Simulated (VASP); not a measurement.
# ScZn (P4/mmm) in VASP: a series of runs, part 2 of 3

VASP 6.6.1. The steps go on from the part before.

### Step 3. Electric field gradients, PBEsol (zz strain of -1 %)

The input, INCAR:

```
SYSTEM = ScZn
PREC = Accurate ; ENCUT = 400
EDIFF = 1E-8 ; ISMEAR = -1
SIGMA = 0.03 ; LREAL = .FALSE.
LASPH = .TRUE. ; NELM = 120
ALGO = Normal ; ISIF = 2
LWAVE = .FALSE. ; LCHARG = .FALSE.
GGA = PS ; LEFG = .TRUE.
NBANDS = 18 ; GGA_COMPAT = .FALSE.
```

The input, KPOINTS:

```
regular mesh
0
G
  10 10 10
  0 0 0
```

The input, POSCAR:

```
ScZn
1.0
    3.3500000000      0.0000000000      0.0000000000
    0.0000000000      3.3500000000      0.0000000000
    0.0000000000      0.0000000000      3.3165000000
Sc Zn
1 1
Direct
    0.0000000000      0.0000000000      0.0000000000
    0.5000000000      0.5000000000      0.5000000000
```

Potentials or basis: VASP PAW PBE potentials, release 64 (Sc_sv, Zn).

Started as:

```bash
$ cat potpaw_PBE.64/Sc_sv/POTCAR potpaw_PBE.64/Zn/POTCAR > POTCAR
$ mpirun -np 1 vasp_std > vasp.out
```

OUTCAR:

```text
SYSTEM = ScZn
   PREC = Accurate
   ENCUT = 400
   EDIFF = 1E-8
   ISMEAR = -1
   LREAL = .FALSE.
   LASPH = .TRUE.
   NELM = 120
   ISIF = 2
   GGA = PS

 ion  position               nearest neighbor table
   1  0.000  0.000  0.000-   2 2.89   2 2.89   2 2.89   2 2.89   2 2.89   2 2.89   2 2.89   2 2.89

   2  0.500  0.500  0.500-   1 2.89   1 2.89   1 2.89   1 2.89   1 2.89   1 2.89   1 2.89   1 2.89

  LATTYP: Found a simple tetragonal cell.
 ALAT       =     3.3500000000
 C/A-ratio  =     0.9900000000

  Lattice vectors:

 A1 = (   3.3500000000,   0.0000000000,   0.0000000000)
 A2 = (   0.0000000000,   3.3500000000,   0.0000000000)
 A3 = (   0.0000000000,   0.0000000000,   3.3165000000)

Analysis of symmetry for initial positions (statically):
=====================================================================
 Subroutine PRICEL returns:
 Original cell was already a primitive cell.

 Routine SETGRP: Setting up the symmetry group for a
 simple tetragonal supercell.
[... 694 lines left out ...]
      direct lattice vectors                 reciprocal lattice vectors
     3.350000000  0.000000000  0.000000000     0.298507463  0.000000000  0.000000000
     0.000000000  3.350000000  0.000000000     0.000000000  0.298507463  0.000000000
     0.000000000  0.000000000  3.316500000     0.000000000  0.000000000  0.301522690

 POSITION                                       TOTAL-FORCE (eV/Angst)
 -----------------------------------------------------------------------------------
      0.00000      0.00000      0.00000         0.000000      0.000000      0.000000
      1.67500      1.67500      1.65825         0.000000      0.000000      0.000000
 -----------------------------------------------------------------------------------
    total drift:                                0.000000      0.000000     -0.000000

  FREE ENERGIE OF THE ION-ELECTRON SYSTEM (eV)
  ---------------------------------------------------
  free  energy   TOTEN  =        -8.9527614615 eV

  energy  without entropy=       -8.9467235688  energy(sigma->0) =       -8.94974252

 Electric field gradients (V/A^2)
---------------------------------------------------------------------
 ion       V_xx      V_yy      V_zz      V_xy      V_xz      V_yz
---------------------------------------------------------------------
   1       0.051     0.051    -0.103     0.000    -0.000     0.000
   2      -0.136    -0.136     0.271     0.000    -0.000    -0.000
---------------------------------------------------------------------

 Electric field gradients after diagonalization (V/A^2)
 (convention: |V_zz| > |V_xx| > |V_yy|)
----------------------------------------------------------------------
 ion       V_xx      V_yy      V_zz     asymmetry (V_yy - V_xx)/ V_zz
----------------------------------------------------------------------
   1       0.051     0.051    -0.103       0.000
   2      -0.136    -0.136     0.271       0.000
----------------------------------------------------------------------

           NMR quadrupolar parameters

 Cq : quadrupolar parameter    Cq=e*Q*V_zz/h
 eta: asymmetry parameters     (V_yy - V_xx)/ V_zz
 Q  : nuclear electric quadrupole moment in mb (millibarn)
----------------------------------------------------------------------
 ion       Cq(MHz)       eta       Q (mb)
----------------------------------------------------------------------
   1      -0.000       0.000       1.000
   2       0.001       0.000       1.000
----------------------------------------------------------------------
```

OSZICAR:

```text
N       E                     dE             d eps       ncg     rms          rms(c)
DAV:   1     0.130858624077E+03    0.13086E+03   -0.93891E+03  4624   0.130E+03
DAV:   2    -0.528375838848E+01   -0.13614E+03   -0.13430E+03  4576   0.356E+02
DAV:   3    -0.101244560469E+02   -0.48407E+01   -0.48042E+01  6140   0.801E+01
DAV:   4    -0.101865253636E+02   -0.62069E-01   -0.62018E-01  6004   0.826E+00
DAV:   5    -0.101881973955E+02   -0.16720E-02   -0.16720E-02  5920   0.129E+00    0.711E+00
DAV:   6    -0.904135585470E+01    0.11468E+01   -0.29588E+00  5924   0.225E+01    0.222E+00
DAV:   7    -0.896548796772E+01    0.75868E-01   -0.37551E-01  6024   0.526E+00    0.861E-01
DAV:   8    -0.895654516036E+01    0.89428E-02   -0.27603E-02  5954   0.234E+00    0.571E-01
DAV:   9    -0.895284974119E+01    0.36954E-02   -0.38912E-03  4998   0.779E-01    0.713E-02
DAV:  10    -0.895277902406E+01    0.70717E-04   -0.10528E-03  5934   0.342E-01    0.315E-02
DAV:  11    -0.895276198170E+01    0.17042E-04   -0.12375E-04  5948   0.105E-01    0.630E-03
DAV:  12    -0.895276143050E+01    0.55121E-06   -0.29485E-06  5902   0.211E-02    0.211E-03
DAV:  13    -0.895276148141E+01   -0.50919E-07   -0.41706E-07  6214   0.656E-03    0.858E-04
DAV:  14    -0.895276145192E+01    0.29498E-07   -0.56859E-08  5270   0.353E-03    0.155E-04
DAV:  15    -0.895276146150E+01   -0.95856E-08   -0.38041E-09  2592   0.641E-04
   1 F= -.89527615E+01 E0= -.89497425E+01  d E =-.603789E-02
```

stdout:

```text
POSCAR found type information on POSCAR ScZn
 POSCAR found :  2 types and       2 ions
 scaLAPACK will be used
 -----------------------------------------------------------------------------
|                                                                             |
|                                                                             |
|     You enforced a specific xc type in the INCAR file but a different       |
|     I HOPE YOU KNOW WHAT YOU ARE DOING!                                     |
|                                                                             |
 -----------------------------------------------------------------------------

 LDA part: xc-table for (Slater+PW92), standard interpolation
 POSCAR, INCAR and KPOINTS ok, starting setup
 FFT: planning ... GRIDC
 FFT: planning ... GRID_SOFT
 FFT: planning ... GRID
 WAVECAR not read
 entering main loop
ion   1

ion   2
```

Run time: 31 s. Hardware: 1 thread of Intel Xeon (Emerald Rapids), shared host; peak memory 0.18 GiB.

What came out:

| Quantity | Value |
| --- | --- |
| Free energy | -8.9528 eV |
| Pressure | -2.7 GPa |
| Band gap on the k mesh | zero (an odd number of electrons rules out a gap without spin polarisation) |
| Largest electric field gradient by atom | Sc -0.10; Zn +0.27 V/Å² |

Levels at points of the mesh, in eV from the Fermi level:
```csv
k point,band 8,band 9,band 10,band 11,band 12,band 13,band 14,band 15,band 16,band 17
"(0.00, 0.00, 0.00)",-6.86,-6.85,-6.85,0.07,0.08,2.91,2.94,2.94,5.35,5.35
"(0.50, 0.00, 0.00)",-6.91,-6.82,-4.45,-3.65,0.34,1.18,1.28,2.97,3.88,9.76
"(0.50, 0.50, 0.00)",-6.97,-6.68,-3.61,-0.63,-0.63,0.19,2.16,2.16,3.63,5.31
"(0.00, 0.00, 0.50)",-6.92,-6.83,-4.37,-3.62,0.38,1.17,1.17,2.94,3.99,9.71
"(0.50, 0.00, 0.50)",-6.98,-6.67,-3.55,-0.60,-0.57,0.25,2.09,2.12,3.67,5.31
"(0.50, 0.50, 0.50)",-6.67,-6.67,-1.70,-1.70,-1.69,0.79,3.70,3.74,5.01,5.01
```

Caveat: the cell differs from its parent crystal (zz strain of -1 %); without QUAD_EFG the Cq values of the log hold for a quadrupole moment of 1 mb, not for the nuclei; the PAW data sets were made with another functional, which shifts forces and pressure a little.

### Step 4. Electric field gradients, PBEsol (zz strain of -1 %)

The input, INCAR:

```
ALGO = Normal
EDIFF = 1E-8
ENCUT = 400
GGA = PS
GGA_COMPAT = F
ISIF = 2
ISMEAR = -1
LASPH = T
LCHARG = F
LEFG = T
LREAL = F
LWAVE = F
NBANDS = 18
NELM = 120
PREC = Accurate
SIGMA = 0.03
```

The input, KPOINTS:

```
k-points
0
Gamma
  10 10 10
```

POSCAR is that of step 3.

Potentials or basis: VASP PAW PBE potentials, release 64 (Sc_sv, Zn).

Started as:

```bash
$ cat potpaw_PBE.64/Sc_sv/POTCAR potpaw_PBE.64/Zn/POTCAR > POTCAR
$ mpirun -np 1 vasp_std > vasp.out
```

OUTCAR:

```text
EDIFF = 1E-8
   ENCUT = 400
   GGA = PS
   ISIF = 2
   ISMEAR = -1
   LASPH = T
   LREAL = F
   NELM = 120
   PREC = Accurate

 ion  position               nearest neighbor table
   1  0.000  0.000  0.000-   2 2.89   2 2.89   2 2.89   2 2.89   2 2.89   2 2.89   2 2.89   2 2.89

   2  0.500  0.500  0.500-   1 2.89   1 2.89   1 2.89   1 2.89   1 2.89   1 2.89   1 2.89   1 2.89

  LATTYP: Found a simple tetragonal cell.
 ALAT       =     3.3500000000
 C/A-ratio  =     0.9900000000

  Lattice vectors:

 A1 = (   3.3500000000,   0.0000000000,   0.0000000000)
 A2 = (   0.0000000000,   3.3500000000,   0.0000000000)
 A3 = (   0.0000000000,   0.0000000000,   3.3165000000)

Analysis of symmetry for initial positions (statically):
=====================================================================
 Subroutine PRICEL returns:
 Original cell was already a primitive cell.

 Routine SETGRP: Setting up the symmetry group for a
 simple tetragonal supercell.

 Subroutine GETGRP returns: Found 16 space group operations
 (whereof 16 operations were pure point group operations)
 out of a pool of 16 trial point group operations.

The static configuration has the point symmetry D_4h.

Analysis of symmetry for dynamics (positions and initial velocities):
=====================================================================
 Subroutine PRICEL returns:
 Original cell was already a primitive cell.

 Routine SETGRP: Setting up the symmetry group for a
 simple tetragonal supercell.

 Subroutine GETGRP returns: Found 16 space group operations
 (whereof 16 operations were pure point group operations)
 out of a pool of 16 trial point group operations.
[... 158 lines left out ...]
      1     -45.8581      2.00000
      2     -24.4968      2.00000
      3     -24.4968      2.00000
      4     -24.4895      2.00000
      5      -4.0736      2.00000
      6      -3.5622      2.00000
[... 481 lines left out ...]
      5      -3.5322      2.00000
      6      -3.5001      2.00000
[... 10 lines left out ...]
     17       9.7421      0.00000
     18      10.6057      0.00000

 [... further k-points ...]

------------------------ aborting loop because EDIFF is reached ----------------------------------------

  FORCE on cell =-STRESS in cart. coord.  units (eV):
  Direction    XX          YY          ZZ          XY          YZ          ZX
  --------------------------------------------------------------------------------------
  -------------------------------------------------------------------------------------
  Total       -0.6676272     -0.6676272     -0.5369411      0.0000000      0.0000000      0.0000000
  in kB      -28.7392218    -28.7392218    -23.1136007      0.0000000      0.0000000      0.0000000
  external PRESSURE =     -26.8640148 kB  Pullay stress =       0.0000000 kB

 VOLUME and BASIS-vectors are now :
 -----------------------------------------------------------------------------
  energy-cutoff  :      400.00
  volume of cell :       37.22
      direct lattice vectors                 reciprocal lattice vectors
     3.350000000  0.000000000  0.000000000     0.298507463  0.000000000  0.000000000
     0.000000000  3.350000000  0.000000000     0.000000000  0.298507463  0.000000000
     0.000000000  0.000000000  3.316500000     0.000000000  0.000000000  0.301522690

 POSITION                                       TOTAL-FORCE (eV/Angst)
 -----------------------------------------------------------------------------------
      0.00000      0.00000      0.00000         0.000000      0.000000      0.000000
      1.67500      1.67500      1.65825         0.000000      0.000000      0.000000
 -----------------------------------------------------------------------------------
    total drift:                                0.000000      0.000000     -0.000000

  FREE ENERGIE OF THE ION-ELECTRON SYSTEM (eV)
  ---------------------------------------------------
  free  energy   TOTEN  =        -8.9527614615 eV

  energy  without entropy=       -8.9467235688  energy(sigma->0) =       -8.94974252

 Electric field gradients (V/A^2)
---------------------------------------------------------------------
 ion       V_xx      V_yy      V_zz      V_xy      V_xz      V_yz
---------------------------------------------------------------------
   1       0.051     0.051    -0.103     0.000    -0.000     0.000
   2      -0.136    -0.136     0.271     0.000    -0.000    -0.000
---------------------------------------------------------------------

 Electric field gradients after diagonalization (V/A^2)
 (convention: |V_zz| > |V_xx| > |V_yy|)
----------------------------------------------------------------------
 ion       V_xx      V_yy      V_zz     asymmetry (V_yy - V_xx)/ V_zz
----------------------------------------------------------------------
   1       0.051     0.051    -0.103       0.000
   2      -0.136    -0.136     0.271       0.000
----------------------------------------------------------------------

           NMR quadrupolar parameters

 Cq : quadrupolar parameter    Cq=e*Q*V_zz/h
 eta: asymmetry parameters     (V_yy - V_xx)/ V_zz
 Q  : nuclear electric quadrupole moment in mb (millibarn)
----------------------------------------------------------------------
 ion       Cq(MHz)       eta       Q (mb)
----------------------------------------------------------------------
   1      -0.000       0.000       1.000
   2       0.001       0.000       1.000
----------------------------------------------------------------------
```

OSZICAR:

```text
N       E                     dE             d eps       ncg     rms          rms(c)
DAV:   1     0.130858624077E+03    0.13086E+03   -0.93891E+03  4624   0.130E+03
DAV:   2    -0.528375838848E+01   -0.13614E+03   -0.13430E+03  4576   0.356E+02
DAV:   3    -0.101244560469E+02   -0.48407E+01   -0.48042E+01  6140   0.801E+01
DAV:   4    -0.101865253636E+02   -0.62069E-01   -0.62018E-01  6004   0.826E+00
DAV:   5    -0.101881973955E+02   -0.16720E-02   -0.16720E-02  5920   0.129E+00    0.711E+00
DAV:   6    -0.904135585470E+01    0.11468E+01   -0.29588E+00  5924   0.225E+01    0.222E+00
DAV:   7    -0.896548796772E+01    0.75868E-01   -0.37551E-01  6024   0.526E+00    0.861E-01
DAV:   8    -0.895654516036E+01    0.89428E-02   -0.27603E-02  5954   0.234E+00    0.571E-01
DAV:   9    -0.895284974119E+01    0.36954E-02   -0.38912E-03  4998   0.779E-01    0.713E-02
DAV:  10    -0.895277902406E+01    0.70717E-04   -0.10528E-03  5934   0.342E-01    0.315E-02
DAV:  11    -0.895276198170E+01    0.17042E-04   -0.12375E-04  5948   0.105E-01    0.630E-03
DAV:  12    -0.895276143050E+01    0.55121E-06   -0.29485E-06  5902   0.211E-02    0.211E-03
DAV:  13    -0.895276148141E+01   -0.50919E-07   -0.41706E-07  6214   0.656E-03    0.858E-04
DAV:  14    -0.895276145192E+01    0.29498E-07   -0.56859E-08  5270   0.353E-03    0.155E-04
DAV:  15    -0.895276146150E+01   -0.95856E-08   -0.38041E-09  2592   0.641E-04
   1 F= -.89527615E+01 E0= -.89497425E+01  d E =-.603789E-02
```

stdout:

```text
POSCAR found type information on POSCAR ScZn
 POSCAR found :  2 types and       2 ions
 scaLAPACK will be used
 -----------------------------------------------------------------------------
|                                                                             |
|                                                                             |
|     You enforced a specific xc type in the INCAR file but a different       |
|     I HOPE YOU KNOW WHAT YOU ARE DOING!                                     |
|                                                                             |
 -----------------------------------------------------------------------------

 LDA part: xc-table for (Slater+PW92), standard interpolation
 POSCAR, INCAR and KPOINTS ok, starting setup
 FFT: planning ... GRIDC
 FFT: planning ... GRID_SOFT
 FFT: planning ... GRID
 WAVECAR not read
 entering main loop
ion   1

ion   2
```

Run time: 32 s. Hardware: 1 thread of Intel Xeon (Emerald Rapids), shared host; peak memory 0.18 GiB.

What came out:

```yaml
Free_energy: -8.9528 eV
Pressure: -2.7 GPa
Band_gap_on_the_k_mesh: zero (an odd number of electrons rules out a gap without spin polarisation)
Largest_electric_field_gradient_by_atom: Sc -0.10; Zn +0.27 V/Å²
```

Stress tensor (GPa, compression positive):
```
-2.87  0.00  0.00
 0.00 -2.87  0.00
 0.00  0.00 -2.31
```

Levels at points of the mesh, in eV from the Fermi level:
| k point | band 9 | band 10 | band 11 | band 12 | band 13 | band 14 | band 15 | band 16 |
| --- | --- | --- | --- | --- | --- | --- | --- | --- |
| (0.00, 0.00, 0.00) | -6.85 | -6.85 | 0.07 | 0.08 | 2.91 | 2.94 | 2.94 | 5.35 |
| (0.50, 0.00, 0.00) | -6.82 | -4.45 | -3.65 | 0.34 | 1.18 | 1.28 | 2.97 | 3.88 |
| (0.50, 0.50, 0.00) | -6.68 | -3.61 | -0.63 | -0.63 | 0.19 | 2.16 | 2.16 | 3.63 |
| (0.00, 0.00, 0.50) | -6.83 | -4.37 | -3.62 | 0.38 | 1.17 | 1.17 | 2.94 | 3.99 |
| (0.50, 0.00, 0.50) | -6.67 | -3.55 | -0.60 | -0.57 | 0.25 | 2.09 | 2.12 | 3.67 |
| (0.50, 0.50, 0.50) | -6.67 | -1.70 | -1.70 | -1.69 | 0.79 | 3.70 | 3.74 | 5.01 |

Caveat: the cell differs from its parent crystal (zz strain of -1 %); without QUAD_EFG the Cq values of the log hold for a quadrupole moment of 1 mb, not for the nuclei; the PAW data sets were made with another functional, which shifts forces and pressure a little.

(Part 2 of 3 ends here.)
